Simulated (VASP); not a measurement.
# CaDyAs3 (Pm-3m) in VASP: further runs

Runs on CaDyAs3. Level: PBE. Tasks: single point, relaxation of cell and atoms.

All numbers are computed with VASP 6.6.1; they aren't measurements. Logs are shortened: lines on timing, memory, paths and dates and some standing lists are left out, and cuts for length are marked.

**1. The cell of the first run**

Symmetry: Pm-3m, No. 221, cubic system. Conventional cell: a = 4.848 Å, b = 4.848 Å, c = 4.848 Å, α = 90.00°, β = 90.00°, γ = 90.00°. Within 4.5 Å of Ca (site symmetry m-3m) lie 12 As at 3.43 Å and 8 Dy at 4.20 Å. Within 3.2 Å of Dy (site symmetry m-3m) lie 6 As at 2.42 Å. As (site symmetry 4/mmm) has 2 Dy at 2.42 Å within 3.2 Å.

The cell was generated, and may not be a known phase.

**2. Single point, PBE**

The input, INCAR:

```
PREC = Accurate
ENCUT = 500
EDIFF = 1E-6
ISMEAR = 0
SIGMA = 0.1
LREAL = F
LASPH = T
NELM = 200
ALGO = Normal
ISIF = 2
LWAVE = F
LCHARG = F
GGA = PE
NBANDS = 25
GGA_COMPAT = F
LMAXMIX = 6
```

The input, KPOINTS:

```
regular mesh
0
Gamma
  4 4 4
```

The input, POSCAR:

```
CaDyAs3
1.0
    4.8484691700      0.0000000000      0.0000000000
    0.0000000000      4.8484691700      0.0000000000
    0.0000000000      0.0000000000      4.8484691700
Ca Dy As
1 1 3
Direct
    0.0000000000      0.0000000000      0.0000000000
    0.5000000000      0.5000000000      0.5000000000
    0.0000000000      0.5000000000      0.5000000000
    0.5000000000      0.0000000000      0.5000000000
    0.5000000000      0.5000000000      0.0000000000
```

Potentials or basis: VASP PAW PBE potentials, release 64 (Ca_sv, Dy_3, As), 4f in core.

On the command line:

```
cat potpaw_PBE.64/Ca_sv/POTCAR potpaw_PBE.64/Dy_3/POTCAR potpaw_PBE.64/As/POTCAR > POTCAR
mpirun -np 1 vasp_std > vasp.out
```

OUTCAR:

```text
PREC = Accurate
   ENCUT = 500
   EDIFF = 1E-6
   ISMEAR = 0
   LREAL = F
   LASPH = T
   NELM = 200
   ISIF = 2
   GGA = PE

 ion  position               nearest neighbor table
   1  0.000  0.000  0.000-
   2  0.500  0.500  0.500-   3 2.42   4 2.42   5 2.42   5 2.42   4 2.42   3 2.42
   3  0.000  0.500  0.500-   2 2.42   2 2.42
   4  0.500  0.000  0.500-   2 2.42   2 2.42
   5  0.500  0.500  0.000-   2 2.42   2 2.42

  LATTYP: Found a simple cubic cell.
 ALAT       =     4.8484691700

  Lattice vectors:

 A1 = (   4.8484691700,   0.0000000000,   0.0000000000)
 A2 = (   0.0000000000,   4.8484691700,   0.0000000000)
 A3 = (   0.0000000000,   0.0000000000,   4.8484691700)

Analysis of symmetry for initial positions (statically):
=====================================================================
 Subroutine PRICEL returns:
 Original cell was already a primitive cell.

 Routine SETGRP: Setting up the symmetry group for a
 simple cubic supercell.

 Subroutine GETGRP returns: Found 48 space group operations
 (whereof 48 operations were pure point group operations)
 out of a pool of 48 trial point group operations.

The static configuration has the point symmetry O_h .

Analysis of symmetry for dynamics (positions and initial velocities):
=====================================================================
 Subroutine PRICEL returns:
 Original cell was already a primitive cell.

 Routine SETGRP: Setting up the symmetry group for a
 simple cubic supercell.

 Subroutine GETGRP returns: Found 48 space group operations
 (whereof 48 operations were pure point group operations)
 out of a pool of 48 trial point group operations.

The dynamic configuration has the point symmetry O_h .

 Subroutine INISYM returns: Found 48 space group operations
 (whereof 48 operations are pure point group operations),
 and found     1 'primitive' translations

----------------------------------------------------------------------------------------

                                     Primitive cell

  volume of cell :     113.9761

  direct lattice vectors                    reciprocal lattice vectors
     4.848469170  0.000000000  0.000000000     0.206250667  0.000000000  0.000000000
     0.000000000  4.848469170  0.000000000     0.000000000  0.206250667  0.000000000
     0.000000000  0.000000000  4.848469170     0.000000000  0.000000000  0.206250667

  length of vectors
     4.848469170  4.848469170  4.848469170     0.206250667  0.206250667  0.206250667

  position of ions in fractional coordinates (direct lattice)
     0.000000000  0.000000000  0.000000000
     0.500000000  0.500000000  0.500000000
     0.000000000  0.500000000  0.500000000
     0.500000000  0.000000000  0.500000000
     0.500000000  0.500000000  0.000000000

  ion indices of the primitive-cell ions
   primitive index   ion index
                 1           1
                 2           2
                 3           3
                 4           4
                 5           5

----------------------------------------------------------------------------------------

 KPOINTS: regular mesh

Automatic generation of k-mesh.
 Grid dimensions read from file:
 generate k-points for:    4    4    4

 Generating k-lattice:

  Cartesian coordinates                     Fractional coordinates (reciprocal lattice)
     0.051562667  0.000000000  0.000000000     0.250000000  0.000000000  0.000000000
     0.000000000  0.051562667  0.000000000     0.000000000  0.250000000  0.000000000
     0.000000000  0.000000000  0.051562667     0.000000000  0.000000000  0.250000000

  Length of vectors
     0.051562667  0.051562667  0.051562667

  Shift w.r.t. Gamma in fractional coordinates (k-lattice)
     0.000000000  0.000000000  0.000000000

 Subroutine IBZKPT returns following result:
 ===========================================

 Found     10 irreducible k-points:

 Following reciprocal coordinates:
            Coordinates               Weight
  0.000000  0.000000  0.000000      1.000000
  0.250000  0.000000  0.000000      6.000000
  0.500000  0.000000  0.000000      3.000000
  0.250000  0.250000  0.000000     12.000000
  0.500000  0.250000  0.000000     12.000000
  0.500000  0.500000  0.000000      3.000000
  0.250000  0.250000  0.250000      8.000000
  0.500000  0.250000  0.250000     12.000000
  0.500000  0.500000  0.250000      6.000000
  0.500000  0.500000  0.500000      1.000000
   k-points           NKPTS =     10   k-points in BZ     NKDIM =     10   number of bands    NBANDS=     25
   number of dos      NEDOS =    301   number of ions     NIONS =      5
   total plane-waves  NPLWV =  46656
   dimension x,y,z NGX =    36 NGY =   36 NGZ =   36
   dimension x,y,z NGXF=    72 NGYF=   72 NGZF=   72
   ions per type =               1   1   3
   NGX,Y,Z   is equivalent  to a cutoff of  12.34, 12.34, 12.34 a.u.
   NGXF,Y,Z  is equivalent  to a cutoff of  24.69, 24.69, 24.69 a.u.
 SYSTEM =  unknown system
   PREC   = accura    normal or accurate (medium, high low for compatibility)
   ISTART =      0    job   : 0-new  1-cont  2-samecut
   ICHARG =      2    charge: 1-file 2-atom 10-const
   ISPIN  =      1    spin polarized calculation?
   LNONCOLLINEAR =      F non collinear calculations
   LSORBIT =      F    spin-orbit coupling
   LASPH  =      T    aspherical Exc in radial PAW
   ENCUT  =  500.0 eV  36.75 Ry    6.06 a.u.   8.84  8.84  8.84*2*pi/ulx,y,z
   NELM   =    200;   NELMIN=  2; NELMDL= -5     # of ELM steps
   EDIFF  = 0.1E-05   stopping-criterion for ELM
   LREAL  =      F    real-space projection
   EDIFFG = 0.1E-04   stopping-criterion for IOM
   NSW    =      0    number of steps for IOM
   IBRION =     -1    ionic relax: 0-MD 1-quasi-New 2-CG
   NFREE  =      0    steps in history (QN), initial steepest desc. (CG)
   ISIF   =      2    stress and relaxation
   ISYM   =      2    0-nonsym 1-usesym 2-fastsym
   POTIM  = 0.5000    time-step for ionic-motion
   TEBEG  =    0.0;   TEEND  =   0.0 temperature during run
   PSTRESS=    0.0 pullay stress
   NELECT =      34.0000    total number of electrons
   NUPDOWN=      -1.0000    fix difference up-down
   EMIN   =  10.00;   EMAX   =-10.00  energy-range for DOS
   EFERMI =   0.00;   METHOD = LEGACY
   ISMEAR =     0;   SIGMA  =   0.10  broadening in eV -4-tet -1-fermi 0-gaus
   EFERMI_NEDOS =   21; number of points for ismear=-14 and -15
   IALGO  =     38    algorithm
   IMIX   =      4    mixing-type and parameters
     AMIX     =   0.40;   BMIX     =  1.00
     AMIX_MAG =   1.60;   BMIX_MAG =  1.00
  volume/ion in A,a.u.               =      22.80       153.83
  Fermi-wavevector in a.u.,A,eV,Ry     =   1.093864  2.067102 16.279882  1.196538
  Thomas-Fermi vector in A             =   2.230157
   LORBIT       =      0    0 simple, 1 ext, 2 COOP (PROOUT), +10 PAW based schemes
   GGA     = PE    functional components
   LHFCALC =     F    Hartree Fock is set to
   AEXX    =    0.0000 exact exchange contribution
   IVDW    =     0    specifies the selected vdW correction
   LEPSILON=     F    determine dielectric tensor
   LRPA    =     F    only Hartree local field effects (RPA)
 non-spin polarized calculation
 Gauss-broadening in eV      SIGMA  =   0.10
  energy-cutoff  :      500.00
  volume of cell :      113.98
 maximum number of plane-waves:      2945
 NGX is ok and might be reduce to    36
   NGX = 17   NGY = 17   NGZ = 17

 number of electron      34.0000004 magnetization

 Free energy of the ion-electron system (eV)
  ---------------------------------------------------
  ext. energy  EPLUGINS =         0.00000000
  ---------------------------------------------------
  free energy    TOTEN  =       -19.30564623 eV

  energy without entropy =      -19.26979220  energy(sigma->0) =      -19.28771921

 E-fermi :   4.7379     XC(G=0):  -9.9362

 val. band max:        4.7110554353   @ k =   0.5000   0.2500   0.0000
 cond. band min:       4.7877423254   @ k =   0.2500   0.2500   0.2500
 fundamental gap:      0.0766868901
 Fermi energy:         4.7379192743

 k-point     1 :       0.0000    0.0000    0.0000
  band No.  band energies     occupation
      1     -37.2350      2.00000
      2     -18.2168      2.00000
      3     -18.2168      2.00000
      4     -18.2168      2.00000
      5     -17.7299      2.00000
      6     -17.7299      2.00000
[... 17 lines left out ...]
     24       6.6241      0.00000
     25       6.6241      0.00000

 k-point     2 :       0.2500    0.0000    0.0000
  band No.  band energies     occupation
      1     -37.2349      2.00000
      2     -18.2204      2.00000
      3     -18.2150      2.00000
      4     -18.2150      2.00000
      5     -17.7772      2.00000
      6     -17.7280      2.00000
[... 17 lines left out ...]
     24       7.6986      0.00000
     25       7.7698      0.00000

 k-point     3 :       0.5000    0.0000    0.0000
  band No.  band energies     occupation
      1     -37.2348      2.00000
      2     -18.2239      2.00000
      3     -18.2131      2.00000
      4     -18.2131      2.00000
      5     -17.8234      2.00000
      6     -17.7262      2.00000
[... 17 lines left out ...]
     24       8.7923      0.00000
     25       8.9465      0.00000

 k-point     4 :       0.2500    0.2500    0.0000
  band No.  band energies     occupation
      1     -37.2348      2.00000
      2     -18.2234      2.00000
      3     -18.2189      2.00000
      4     -18.2138      2.00000
      5     -17.7753      2.00000
      6     -17.7686      2.00000
[... 17 lines left out ...]
     24       8.0540      0.00000
     25       8.3026      0.00000
[... 85 lines left out ...]
 k-point     8 :       0.5000    0.2500    0.2500
  band No.  band energies     occupation
      1     -37.2346      2.00000
      2     -18.2263      2.00000
      3     -18.2217      2.00000
      4     -18.2168      2.00000
      5     -17.8105      2.00000
      6     -17.7673      2.00000
[... 17 lines left out ...]
     24       8.2967      0.00000
     25       8.6050      0.00000

 k-point     9 :       0.5000    0.5000    0.2500
  band No.  band energies     occupation
      1     -37.2345      2.00000
      2     -18.2259      2.00000
      3     -18.2259      2.00000
      4     -18.2163      2.00000
      5     -17.8067      2.00000
      6     -17.8067      2.00000
[... 17 lines left out ...]
     24       8.4308      0.00000
     25       8.4308      0.00000

 k-point    10 :       0.5000    0.5000    0.5000
  band No.  band energies     occupation
      1     -37.2344      2.00000
      2     -18.2205      2.00000
      3     -18.2205      2.00000
      4     -18.2205      2.00000
      5     -17.8080      2.00000
      6     -17.8080      2.00000
[... 17 lines left out ...]
     24       8.0043      0.00000
     25       8.0043      0.00000

------------------------ aborting loop because EDIFF is reached ----------------------------------------

  FORCE on cell =-STRESS in cart. coord.  units (eV):
  Direction    XX          YY          ZZ          XY          YZ          ZX
  --------------------------------------------------------------------------------------
  -------------------------------------------------------------------------------------
  Total       16.8365688     16.8365688     16.8365688      0.0000000      0.0000000      0.0000000
  in kB      236.6738402    236.6738402    236.6738402      0.0000000      0.0000000      0.0000000
  external PRESSURE =     236.6738402 kB  Pullay stress =       0.0000000 kB

 VOLUME and BASIS-vectors are now :
 -----------------------------------------------------------------------------
  energy-cutoff  :      500.00
  volume of cell :      113.98
      direct lattice vectors                 reciprocal lattice vectors
     4.848469170  0.000000000  0.000000000     0.206250667  0.000000000  0.000000000
     0.000000000  4.848469170  0.000000000     0.000000000  0.206250667  0.000000000
     0.000000000  0.000000000  4.848469170     0.000000000  0.000000000  0.206250667

 POSITION                                       TOTAL-FORCE (eV/Angst)
 -----------------------------------------------------------------------------------
      0.00000      0.00000      0.00000         0.000000      0.000000      0.000000
      2.42423      2.42423      2.42423         0.000000      0.000000      0.000000
      0.00000      2.42423      2.42423         0.000000      0.000000      0.000000
      2.42423      0.00000      2.42423         0.000000      0.000000      0.000000
      2.42423      2.42423      0.00000         0.000000      0.000000      0.000000
 -----------------------------------------------------------------------------------
    total drift:                                0.000000      0.000000      0.000000

  FREE ENERGIE OF THE ION-ELECTRON SYSTEM (eV)
  ---------------------------------------------------
  free  energy   TOTEN  =       -19.3056462291 eV

  energy  without entropy=      -19.2697921987  energy(sigma->0) =      -19.28771921
```

Wall time 14 s (1 thread of Intel Xeon 6975P-C (Granite Rapids), shared host); peak memory 0.21 GiB.

What came out:

```yaml
Free_energy: -19.3056 eV
Pressure: 23.7 GPa
Band_gap_on_the_k_mesh: zero (bands 17 and 18 overlap by 1.00 eV)
```

Levels at points of the mesh, in eV from the Fermi level:
| k point | band 13 | band 14 | band 15 | band 16 | band 17 | band 18 | band 19 | band 20 | band 21 | band 22 |
| --- | --- | --- | --- | --- | --- | --- | --- | --- | --- | --- |
| (0.00, 0.00, 0.00) | -2.84 | -0.56 | -0.56 | -0.56 | 0.62 | 0.62 | 0.62 | 1.70 | 1.74 | 1.74 |
| (0.50, 0.00, 0.00) | -2.80 | -2.66 | -2.33 | -2.33 | -2.00 | 1.13 | 1.36 | 1.36 | 2.50 | 3.07 |
| (0.50, 0.50, 0.00) | -3.07 | -2.92 | -2.92 | -1.89 | -1.89 | 0.12 | 1.25 | 2.60 | 3.19 | 3.76 |
| (0.50, 0.50, 0.50) | -4.84 | -4.75 | -3.03 | -3.03 | 0.98 | 1.69 | 1.69 | 1.69 | 2.92 | 2.92 |

Caveat: the cell stands under pressure; spin-orbit coupling is left out, which moves the levels of the heavy elements; the 4f electrons are frozen in the core, so they carry no moment and show no levels. Spin polarisation is off, so any magnetic state and its effect on volume and gap are missing.

**3. Single point, PBE**

This run uses another cell than the first one, of 31.04 Å³/atom.

The input, INCAR:

```
PREC     = Accurate       # precision mode
ENCUT    = 500            # plane-wave cutoff, eV
EDIFF    = 1E-6           # SCF threshold, eV
ISMEAR   = 0              # smearing method
SIGMA    = 0.1            # smearing width, eV
LREAL    = False          # projectors in reciprocal space
LASPH    = True           # aspherical terms in the spheres
NELM     = 200            # most SCF steps
ALGO     = Normal         # electronic algorithm
ISIF     = 2              # what is computed and relaxed
LWAVE    = False          # write WAVECAR
LCHARG   = False          # write CHGCAR
GGA      = PE             # functional
NBANDS   = 25             # bands
GGA_COMPAT= False        
LMAXMIX  = 6              # l up to which the mixer works
```

The input, KPOINTS:

```
Automatic mesh
0
Gamma
  4 4 4
```

Changes to POSCAR since step 2:

```diff
@@ -2,5 +2,5 @@
 1.0
-    4.8484691700      0.0000000000      0.0000000000
-    0.0000000000      4.8484691700      0.0000000000
-    0.0000000000      0.0000000000      4.8484691700
+    5.3739294211      0.0000000000      0.0000000000
+    0.0000000000      5.3739294211      0.0000000000
+    0.0000000000      0.0000000000      5.3739294211
 Ca Dy As
```

Potentials or basis: VASP PAW PBE potentials, release 64 (Ca_sv, Dy_3, As), 4f in core.

On the command line:

```
cat potpaw_PBE.64/Ca_sv/POTCAR potpaw_PBE.64/Dy_3/POTCAR potpaw_PBE.64/As/POTCAR > POTCAR
mpirun -np 1 vasp_std > vasp.out
```

Run time: 24 s. Hardware: 1 thread of Intel Xeon 6975P-C (Granite Rapids), shared host; peak memory 0.25 GiB.

It converged, with:

```
Free energy            : -21.7271 eV
Pressure               : 0.2 GPa
Band gap on the k mesh : zero (bands 17 and 18 overlap by 1.47 eV)
```

Levels at points of the mesh, in eV from the Fermi level:
```
           k point  band 14  band 15  band 16  band 17  band 18  band 19  band 20  band 21
(0.00, 0.00, 0.00)    -0.22    -0.22    -0.22     0.96     0.96     0.96     0.99     1.44
(0.50, 0.00, 0.00)    -1.76    -1.67    -1.67    -1.11     0.62     0.62     1.98     2.28
(0.50, 0.50, 0.00)    -1.73    -1.73    -1.31    -1.31    -0.49     0.98     2.29     2.55
(0.50, 0.50, 0.50)    -3.25    -2.01    -2.01     0.98     1.21     1.21     1.21     2.37
```

Caveat: spin-orbit coupling is left out, which moves the levels of the heavy elements; the 4f electrons are frozen in the core, so they carry no moment and show no levels.

(Part 1 of 2 ends here.)

The gap in the log of VASP goes by the Fermi energy; the results here count the filled bands.